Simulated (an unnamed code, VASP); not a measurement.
# PtS2 in two plane-wave programs

Wanted: the spread between two codes on one cell, functional and k mesh. The cell is taken from a series of runs on this material, whose earlier steps may have relaxed, scaled, displaced or heated it; both programs get it as it stands.

Main program and level: unnamed code; plane waves, with VASP 6.6.1 beside it; PBEsol.

### Step 1. The starting structure

The cell holds 3 atoms: 2 S and 1 Pt. Its edges and angles: a = 3.508 Å, b = 3.508 Å, c = 17.288 Å, α = 90.0°, β = 90.0°, γ = 120.0°. It derives from PtS2. As first built, before any earlier steps moved the atoms or strained the cell (in the runner's words): kind sheets cut from a layered crystal; sheets 1; series ['strain PtS2', -1, 'biaxial strain (%)']. Vacuum lies along c.

### Step 2. The unnamed code: single point, PBEsol

The unnamed code runs on its PAW soft_1 files.

With cell and atoms fixed, the geometry can't cause a difference; cores, projectors, grids and the points listed under the comparison can.

Contents of input.yaml:

```yaml
crystal:
  lattice:
    - [3.5077680002, 0.0, 0.0]
    - [-1.7538840001, 3.0378161987, 0.0]
    - [0.0, 0.0, 17.2876152]
  atoms:
    - { symbol: S, position: [0.3333333333, 0.6666666667, 0.5711579342] }
    - { symbol: Pt, position: [0.0, 0.0, 0.5] }
    - { symbol: S, position: [0.6666666667, 0.3333333333, 0.4288420658] }
kpoints:
  mp_grid: { grid: [12, 12, 1] }
scf:
  occupations: { method: fermi_dirac, width: 0.02 }
  n_extra_bands: 8
hamiltonian:
  xc: pbesol
  pseudopotentials: { kind: paw, paw: { folder: soft_1 }, xc_functional: pbe }
output:
  forces: true
  write_potential: true
  volumetric_format: []
  dos:
    projected: true
    de: 0.05
    e_range: [-30, 12]
    method: { smearing: { sigma: 0.12, scheme: gaussian } }
  eigenstates:
    kpoints:
      - [0.33333333, 0.33333333, 0.0]
      - [0.31666667, 0.31666667, 0.0]
      - [0.3, 0.3, 0.0]
      - [0.28333333, 0.28333333, 0.0]
      - [0.26666667, 0.26666667, 0.0]
      - [0.25, 0.25, 0.0]
      - [0.23333333, 0.23333333, 0.0]
      - [0.21666667, 0.21666667, 0.0]
      - [0.2, 0.2, 0.0]
      - [0.18333333, 0.18333333, 0.0]
      - [0.16666667, 0.16666667, 0.0]
      - [0.15, 0.15, 0.0]
      - [0.13333333, 0.13333333, 0.0]
      - [0.11666667, 0.11666667, 0.0]
      - [0.1, 0.1, 0.0]
      - [0.08333333, 0.08333333, 0.0]
      - [0.06666667, 0.06666667, 0.0]
      - [0.05, 0.05, 0.0]
      - [0.03333333, 0.03333333, 0.0]
      - [0.01666667, 0.01666667, 0.0]
      - [0.0, 0.0, 0.0]
      - [0.02777778, 0.0, 0.0]
      - [0.05555556, 0.0, 0.0]
      - [0.08333333, 0.0, 0.0]
      - [0.11111111, 0.0, 0.0]
      - [0.13888889, 0.0, 0.0]
      - [0.16666667, 0.0, 0.0]
      - [0.19444444, 0.0, 0.0]
      - [0.22222222, 0.0, 0.0]
      - [0.25, 0.0, 0.0]
      - [0.27777778, 0.0, 0.0]
      - [0.30555556, 0.0, 0.0]
      - [0.33333333, 0.0, 0.0]
      - [0.36111111, 0.0, 0.0]
      - [0.38888889, 0.0, 0.0]
      - [0.41666667, 0.0, 0.0]
      - [0.44444444, 0.0, 0.0]
      - [0.47222222, 0.0, 0.0]
      - [0.5, 0.0, 0.0]
      - [0.48333333, 0.03333333, 0.0]
      - [0.46666667, 0.06666667, 0.0]
      - [0.45, 0.1, 0.0]
      - [0.43333333, 0.13333333, 0.0]
      - [0.41666667, 0.16666667, 0.0]
      - [0.4, 0.2, 0.0]
      - [0.38333333, 0.23333333, 0.0]
      - [0.36666667, 0.26666667, 0.0]
      - [0.35, 0.3, 0.0]
    e_range: [-8.0, 6.0]
    unfold:
      supercell_matrix: [[1, 0, 0], [0, 1, 0], [0, 0, 1]]
      layers:
        axis: 3
        edges: [0.197462, 0.399919, 0.465293, 0.534707, 0.60008, 0.802537]
```

The run is started by

```sh
> dft run input.yaml --threads 4 --pin off --max-ram 11264MiB --backend cpu --events-out ev --progress --plain --runs-dir out
```

Numbers of over 12 decimals in the logs are rounded to 6 here.

Output:

```text
scf.n_extra_bands = 8 over 15 filled bands (N_el = 30.0): the run solves 23 bands
Engine: dft, x86_64-unknown-linux-gnu
Pseudopotentials: kind: paw
Pseudopotential: S, paw, valence charge 6, recommended cutoff 420 eV (normal), soft_1/S.paw
Pseudopotential: Pt, paw, valence charge 18, recommended cutoff 420 eV (normal), soft_1/Pt.paw
Functional definition: PBEsol
  exchange = pbesol_x
  correlation = pbesol_c
Crystal: 3 atoms, lattice volume = 184.216 Å³
Basis set: ecut = 420 eV, 3579 PW (Γ), exchange–correlation on 48×48×240 points (8 copies of the dense FFT grid, shifted against one another)
Bands: 23, of which v1, the nominal top of the filled ones, is band 15 counted from 1 (14 counted from 0)
Symmetry: 12 space group operations
Space group: P-3m1 (ITA 164), of the structure as read, at distance tolerance 5.7e-5 Å
k-points: 19 of 144
Non-local potential: S, projectors of the file, l = 0: 2, l = 1: 2, l = 2: 1
Non-local potential: Pt, projectors of the file, l = 0: 3, l = 1: 2, l = 2: 2, l = 3: 1
PAW form: soft (Blöchl's): semilocal exchange-correlation on the pseudo side does not see the compensation charge
PAW frozen core: S, regenerated for the run's functional, and the local potential with it (the file was generated under x = pbe(κ = 0.804, μ = 0.219515), c = pbe(β = 0.066725))
PAW frozen core: Pt, regenerated for the run's functional, and the local potential with it (the file was generated under x = pbe(κ = 0.804, μ = 0.219515), c = pbe(β = 0.066725))
PAW one-centre angular grid: S, 110 points (default); XC on 64 Gauss nodes
PAW one-centre angular grid: Pt, 590 points (default); XC on 64 Gauss nodes
Initial density: superposition of atomic densities (neutral atoms: chi_scale 0, normalization atom)
Initial wavefunctions: pseudopotential atomic-orbital guess
Functional: x = pbesol(κ = 0.804, μ = 0.123457), c = pbesol(β = 0.046)
SCF iter   1: F=—  HF=-14157.727069 eV  |F-HF|=—  |Δ(HF+E_count)|=         —  Δρ=5.57e-2  dr2=6.76e0  ethr=3.10e-3  ⟨swp⟩=10.4  Hψ=3176  notcnv=0
preconditioner: auto → none  [insulator: Δε(μ)=1.850 eV  Ē_g=11.281 eV  σ=0.020 eV  W_gap=1.00  n_scr=10 (ndim 8)  ℏωp=12.8 eV  f_vac=0.655  D(μ)=0.00/eV (n_scr^D=0)  ε∞_Penn≈2.3]
SCF iter   2: F=—  HF=-14158.697609 eV  |F-HF|=—  |Δ(HF+E_count)|=   9.71e-1  Δρ=5.44e-2  dr2=1.11e1  ethr=3.10e-3  ⟨swp⟩=4.7  Hψ=1372  notcnv=0  defer=51
SCF iter   3: F=—  HF=-14156.471615 eV  |F-HF|=—  |Δ(HF+E_count)|=    2.23e0  Δρ=1.54e-2  dr2=4.57e-1  ethr=3.10e-3  ⟨swp⟩=4.5  Hψ=1263  notcnv=0  defer=51
SCF iter   4: F=—  HF=-14156.383578 eV  |F-HF|=—  |Δ(HF+E_count)|=   8.80e-2  Δρ=3.84e-3  dr2=2.83e-2  ethr=1.52e-3  ⟨swp⟩=3.5  Hψ=864  notcnv=0  defer=52
SCF iter   5: F=—  HF=-14156.377500 eV  |F-HF|=—  |Δ(HF+E_count)|=   6.08e-3  Δρ=8.51e-4  dr2=2.06e-3  ethr=9.44e-5  ⟨swp⟩=2.4  Hψ=659  notcnv=0  defer=52
SCF iter   6: F=—  HF=-14156.377091 eV  |F-HF|=—  |Δ(HF+E_count)|=   4.09e-4  Δρ=2.69e-4  dr2=4.13e-4  ethr=6.85e-6  ⟨swp⟩=2.3  Hψ=706  notcnv=0  defer=52
SCF iter   7: F=—  HF=-14156.377003 eV  |F-HF|=—  |Δ(HF+E_count)|=   8.80e-5  Δρ=5.34e-5  dr2=1.46e-5  ethr=1.38e-6  ⟨swp⟩=2.2  Hψ=498  notcnv=0  defer=52
SCF iter   8: F=—  HF=-14156.377023 eV  |F-HF|=—  |Δ(HF+E_count)|=   1.99e-5  Δρ=1.18e-5  dr2=4.88e-7  ethr=4.86e-8  ⟨swp⟩=2.6  Hψ=715  notcnv=0  defer=52
SCF iter   9: F=-14156.377023 eV  HF=-14156.377023 eV  |F-HF|=1.21e-8  |Δ(HF+E_count)|=   6.52e-8  Δρ=3.32e-6  dr2=1.83e-8  ethr=3.33e-10  ⟨swp⟩=21.4  Hψ=4136  notcnv=0
SCF 1 converged in 9 iterations: F = -14156.377023 eV  dr2 = 1.83e-8
  greatest PAW one-centre occupation: 1.000 electrons in one spin orbital (limit 2), on the Pt atom at site 1 (counted from 0), in its partial waves of l = 0
NSCF: frozen V_eff on 48 k-points
SCF converged after 9 iterations
Free energy (F): -14156.377023 eV
Harris-Foulkes:  -14156.377023 eV  (|F-HF|=1.21e-8)
Internal energy: -14156.377023 eV  (E = F + TS)
E sigma→0 (E₀):  -14156.377023 eV
Fermi energy:    -0.544146 eV
--- Per-component energies (eV) ---
  E_band       = -665.024916
  E_kinetic    = 806.719444
  E_local      = -16951.661132  (includes V_loc(G=0)·N_el)
  E_nonlocal   = 275.697395
  E_hartree    = 7989.583646
  E_xc         = -406.701538
  E_vxc        = -435.606419  (∫ρ·V_xc dr)
  E_paw        = -10530.116187  (= ΣΔE_a)
  E_vpaw       = -339.334974  (= ΣTr[D̂ρ^β])
  E_aug_tail   = 0.001112  (compensation charges beyond the density's cutoff)
  E_ewald      = 4659.689307
  E_core_change = 0.410930  (= ΣΔE_core)
  E_smearing   = -0.000000  (= −TS)
  E_closure    = 0.000000  (closes the sum)
  Σ components = -14156.377023   (vs F -14156.377023, Δ=0.00e0)
--- Forces (eV/Å), atoms counted from 1 ---
  atom   1  S     -0.00000000    -0.00000000     0.04329485
  atom   2  Pt     0.00000000     0.00000000     0.00000000
  atom   3  S      0.00000000     0.00000000    -0.04329485
  max |Σ_I F_I| component: 9.25e-18 eV/Å
--- Band table (eV; the first three rows and the last of 19) ---
  k-point 0: bands = [... 11 lower, -2.3009, -2.2276, -1.7013, -1.7013, 1.8975, 1.8975, 4.0502, 4.2630, ... 4 higher]
  k-point 1: bands = [... 11 lower, -2.6950, -2.0822, -1.6554, -1.5374, 1.4279, 1.7675, 4.2511, 4.5323, ... 4 higher]
  k-point 2: bands = [... 11 lower, -3.2490, -1.7878, -1.6306, -1.4775, 0.6297, 1.5274, 4.7184, 4.9625, ... 4 higher]
  k-point 18: bands = [... 11 lower, -4.0604, -3.8807, -2.1804, -2.1804, 0.7363, 0.7363, 5.4954, 7.5140, ... 4 higher]
```

The job ended after 2.8 s (4 threads of Intel Xeon at 2.60GHz (Ice Lake), shared host; peak memory 0.55 GiB).

The column dr2 measures how far the density is from self-consistency, as an energy; F and HF (Harris–Foulkes) agree once it is small.

### Step 3. VASP: single point, PBEsol

The same cell, functional, mesh and smearing now go to VASP, with its own data sets.

Lines of VASP's logs that name or quote its potential files are left out.

Contents of INCAR:

```
SYSTEM = PtS2
PREC = Accurate
ENCUT = 400
EDIFF = 1E-06
NELM = 120
ISMEAR = -1
SIGMA = 0.02
LREAL = .FALSE.
ALGO = Normal
GGA = PS
NBANDS = 17
LASPH = .TRUE.
LORBIT = 11
LWAVE = .FALSE.
LCHARG = .FALSE.
ISIF = 2
GGA_COMPAT = .FALSE.
EFERMI = MIDGAP
```

Contents of POSCAR:

```
PtS2
1.0
    3.5077680002      0.0000000000      0.0000000000
   -1.7538840001      3.0378161987      0.0000000000
    0.0000000000      0.0000000000     17.2876152000
S Pt
2 1
Direct
    0.3333333333      0.6666666667      0.5711579342
    0.6666666667      0.3333333333      0.4288420658
    0.0000000000      0.0000000000      0.5000000000
```

Contents of KPOINTS:

```
Automatic mesh
0
Gamma
12 12 1
0 0 0
```

The projector-augmented-wave data sets are S and Pt (PBE family, release 64).

The run is started by

```sh
> mpirun -np 1 vasp_std
```

Output:

```text
[banner, memory and clock lines left out]
running    1 mpi-ranks, on    1 nodes
 distrk:  each k-point on    1 cores,    1 groups
 distr:  one band on    1 cores,    1 groups

 POSCAR found type information on POSCAR S Pt
 POSCAR found :  2 types and       3 ions
|                                                                             |
|               ----> ADVICE to this user running VASP <----                  |
|                                                                             |
|     You enforced a specific xc type in the INCAR file but a different       |
|     [... a line on the potential file left out ...]
|     I HOPE YOU KNOW WHAT YOU ARE DOING!                                     |
|                                                                             |

 LDA part: xc-table for (Slater+PW92), standard interpolation
 POSCAR, INCAR and KPOINTS ok, starting setup
 FFT: planning ... GRIDC
 FFT: planning ... GRID_SOFT
 FFT: planning ... GRID
 WAVECAR not read
 entering main loop
       N       E                     dE             d eps       ncg     rms          rms(c)
DAV:   1     0.144742902345E+03    0.14474E+03   -0.71775E+03   646   0.807E+02
DAV:   2    -0.478322328895E+01   -0.14953E+03   -0.14315E+03   860   0.177E+02
DAV:   3    -0.180567874631E+02   -0.13274E+02   -0.13125E+02   818   0.642E+01
DAV:   4    -0.183092577923E+02   -0.25247E+00   -0.25223E+00   899   0.988E+00
DAV:   5    -0.183139641190E+02   -0.47063E-02   -0.47059E-02   927   0.127E+00    0.188E+01
DAV:   6    -0.171658019218E+02    0.11482E+01   -0.71188E+00   720   0.247E+01    0.115E+01
DAV:   7    -0.170098027999E+02    0.15600E+00   -0.18488E+00   683   0.136E+01    0.453E+00
DAV:   8    -0.169389771080E+02    0.70826E-01   -0.14799E-01   828   0.391E+00    0.998E-01
DAV:   9    -0.169345728854E+02    0.44042E-02   -0.30837E-02   841   0.149E+00    0.284E-01
DAV:  10    -0.169347603549E+02   -0.18747E-03   -0.18587E-03   854   0.308E-01    0.299E-01
DAV:  11    -0.169349541244E+02   -0.19377E-03   -0.52315E-04   834   0.209E-01    0.237E-01
DAV:  12    -0.169358467722E+02   -0.89265E-03   -0.33949E-03   785   0.339E-01    0.752E-01
DAV:  13    -0.169350183986E+02    0.82837E-03   -0.13062E-03   779   0.184E-01    0.296E-01
DAV:  14    -0.169349867552E+02    0.31643E-04   -0.67640E-05   890   0.507E-02    0.242E-01
DAV:  15    -0.169349148880E+02    0.71867E-04   -0.10032E-04   777   0.524E-02    0.113E-01
DAV:  16    -0.169349003074E+02    0.14581E-04   -0.37886E-05   833   0.298E-02    0.384E-02
DAV:  17    -0.169349000313E+02    0.27611E-06   -0.48639E-06   754   0.114E-02
   1 F= -.16934900E+02 E0= -.16934900E+02  d E =-.851741E-21
```

Parts of OUTCAR (step 3):

```text
ion  position               nearest neighbor table
   1  0.333  0.667  0.571-   3 2.37   3 2.37   3 2.37
   2  0.667  0.333  0.429-   3 2.37   3 2.37   3 2.37
   3  0.000  0.000  0.500-   1 2.37   2 2.37   1 2.37   2 2.37   2 2.37   1 2.37

  LATTYP: Found a hexagonal cell.
 ALAT       =     3.5077680002
 C/A-ratio  =     4.9283804399

 Subroutine GETGRP returns: Found 12 space group operations
 (whereof 12 operations were pure point group operations)

The static configuration has the point symmetry D_3d.

 Found     19 irreducible k-points:

   k-points           NKPTS =     19   k-points in BZ     NKDIM =     19   number of bands    NBANDS=     17

   dimension x,y,z NGX =    24 NGY =   24 NGZ =  120
   dimension x,y,z NGXF=    48 NGYF=   48 NGZF=  240

   ENCUT  =  400.0 eV  29.40 Ry    5.42 a.u.   5.72  5.72 28.19*2*pi/ulx,y,z

   NELECT =      22.0000    total number of electrons

 k-points in reciprocal lattice and weights: Automatic mesh
   0.00000000  0.00000000  0.00000000       0.007
   0.08333333 -0.00000000  0.00000000       0.042
   0.16666667  0.00000000  0.00000000       0.042
   0.25000000  0.00000000  0.00000000       0.042
   0.33333333  0.00000000  0.00000000       0.042
   0.41666667  0.00000000  0.00000000       0.042
   0.50000000  0.00000000  0.00000000       0.021
   0.08333333  0.08333333  0.00000000       0.042
   0.16666667  0.08333333  0.00000000       0.083
[...]
0.33333333  0.25000000  0.00000000       0.083
   0.33333333  0.33333333  0.00000000       0.014

 average (electrostatic) potential at core
       1 -93.8941       2 -93.8941       3 -76.7371

 E-fermi :  -1.7975

 k-point     1 :       0.0000    0.0000    0.0000
  band No.  band energies     occupation
    ...
      7      -5.7450      2.00000
      8      -3.5577      2.00000
      9      -3.4717      2.00000
     10      -2.9459      2.00000
     11      -2.9459      2.00000
     12       0.6509      0.00000
     13       0.6509      0.00000
     14       2.7724      0.00000
     15       3.0340      0.00000
     16       3.5887      0.00000
    ...

 k-point     2 :       0.0833   -0.0000    0.0000
  band No.  band energies     occupation
    ...
      7      -5.8183      2.00000
      8      -3.9480      2.00000
      9      -3.3271      2.00000
     10      -2.8998      2.00000
     11      -2.7847      2.00000
     12       0.1817      0.00000
     13       0.5210      0.00000
     14       2.9661      0.00000
     15       3.2811      0.00000
     16       3.9033      0.00000
    ...

 k-point     3 :       0.1667    0.0000    0.0000
  band No.  band energies     occupation
    ...
      7      -5.9642      2.00000
      8      -4.4987      2.00000
      9      -3.0358      2.00000
     10      -2.8749      2.00000
     11      -2.7256      2.00000
     12      -0.6145      0.00000
     13       0.2810      0.00000
     14       3.4200      0.00000
     15       3.6882      0.00000
     16       4.2464      0.00000
    ...

  Total        0.5880185      0.5880185      0.0411178      0.0000000      0.0000000      0.0000000
  in kB        5.1141580      5.1141580      0.3576131      0.0000000      0.0000000      0.0000000
  external PRESSURE =       3.5286430 kB  Pullay stress =       0.0000000 kB

  energy-cutoff  :      400.00
  volume of cell :      184.22
      direct lattice vectors                 reciprocal lattice vectors
     3.507768000  0.000000000  0.000000000     0.285081568  0.164591920  0.000000000
    -1.753884000  3.037816199  0.000000000     0.000000000  0.329183840  0.000000000
     0.000000000  0.000000000 17.287615200     0.000000000  0.000000000  0.057844878

 POSITION                                       TOTAL-FORCE (eV/Angst)
 -----------------------------------------------------------------------------------
     -0.00000      2.02521      9.87396         0.000000     -0.000000      0.020338
      1.75388      1.01261      7.41366        -0.000000      0.000000     -0.020338
      0.00000      0.00000      8.64381        -0.000000      0.000000      0.000000
 -----------------------------------------------------------------------------------
    total drift:                               -0.000000      0.000000      0.000000

  FREE ENERGIE OF THE ION-ELECTRON SYSTEM (eV)
  ---------------------------------------------------
  free  energy   TOTEN  =       -16.9349000313 eV

  energy  without entropy=      -16.9349000313  energy(sigma->0) =      -16.93490003

 total charge
# of ion       s       p       d       tot
------------------------------------------
    1        1.352   2.274   0.000   3.626
    2        1.352   2.274   0.000   3.626
    3        0.707   0.823   8.001   9.531
--------------------------------------------------
tot          3.411   5.371   8.001  16.782

[... 3 further parts left out ...]
```

### Step 4. Comparison

Known differences besides the potentials themselves: the data sets hold 30 valence electrons in the unnamed code (on its PAW soft_1 files) and 22 in VASP; the cutoff is 420 eV in the unnamed code and 400 eV in VASP; the unnamed code makes its cores anew for this functional, VASP keeps those of its PBE data sets. Total energies have different zeros and are not compared.

Both answers:

| quantity | unnamed code | VASP | difference |
| --- | --- | --- | --- |
| gap on the k mesh (eV) | 1.829 | 1.839 | -0.010 |

The largest component of a force difference here is 23 meV/Å. A gap on the mesh is an upper bound, since the band edges may lie between its points; neither run holds spin-orbit coupling, which can move the band edges of a compound of Pt. Where the cell holds vacuum, a pressure given here is an average over it and none of the material.

### Step 5. What came out

```yaml
difference_in_gap_on_the_k_mesh_single_point_pbesol: -0.0098 eV
r_m_s_force_difference_single_point_pbesol: 11 meV/Å
```

The r.m.s. force difference is 11 meV/Å (single point, PBEsol), within the 12 meV/Å picked in this series as the mark of a large difference. The data sets hold unlike numbers of valence electrons (30 in the unnamed code and 22 in VASP), so part of the differences may come from the potentials. 1 further pair of this series is not shown here. Such differences can come from data sets, numerical settings and the points named under the comparisons, not from the functional's error against experiment.

[Lines on the potential files, build, host, timing and source positions are cut from VASP's logs without a mark.]

[Logs are printed without paths, hosts, clocks, repeated set-up lines and the standing remarks that a program may print on its own settings, such as how far it seeks lower states.]

[Hosts, paths, dates, database ids (printed as entryN), source tags and the programs' standing remarks are cut or masked in the printed files.]

[VASP runs that did not converge can be left out without a line of their own.]
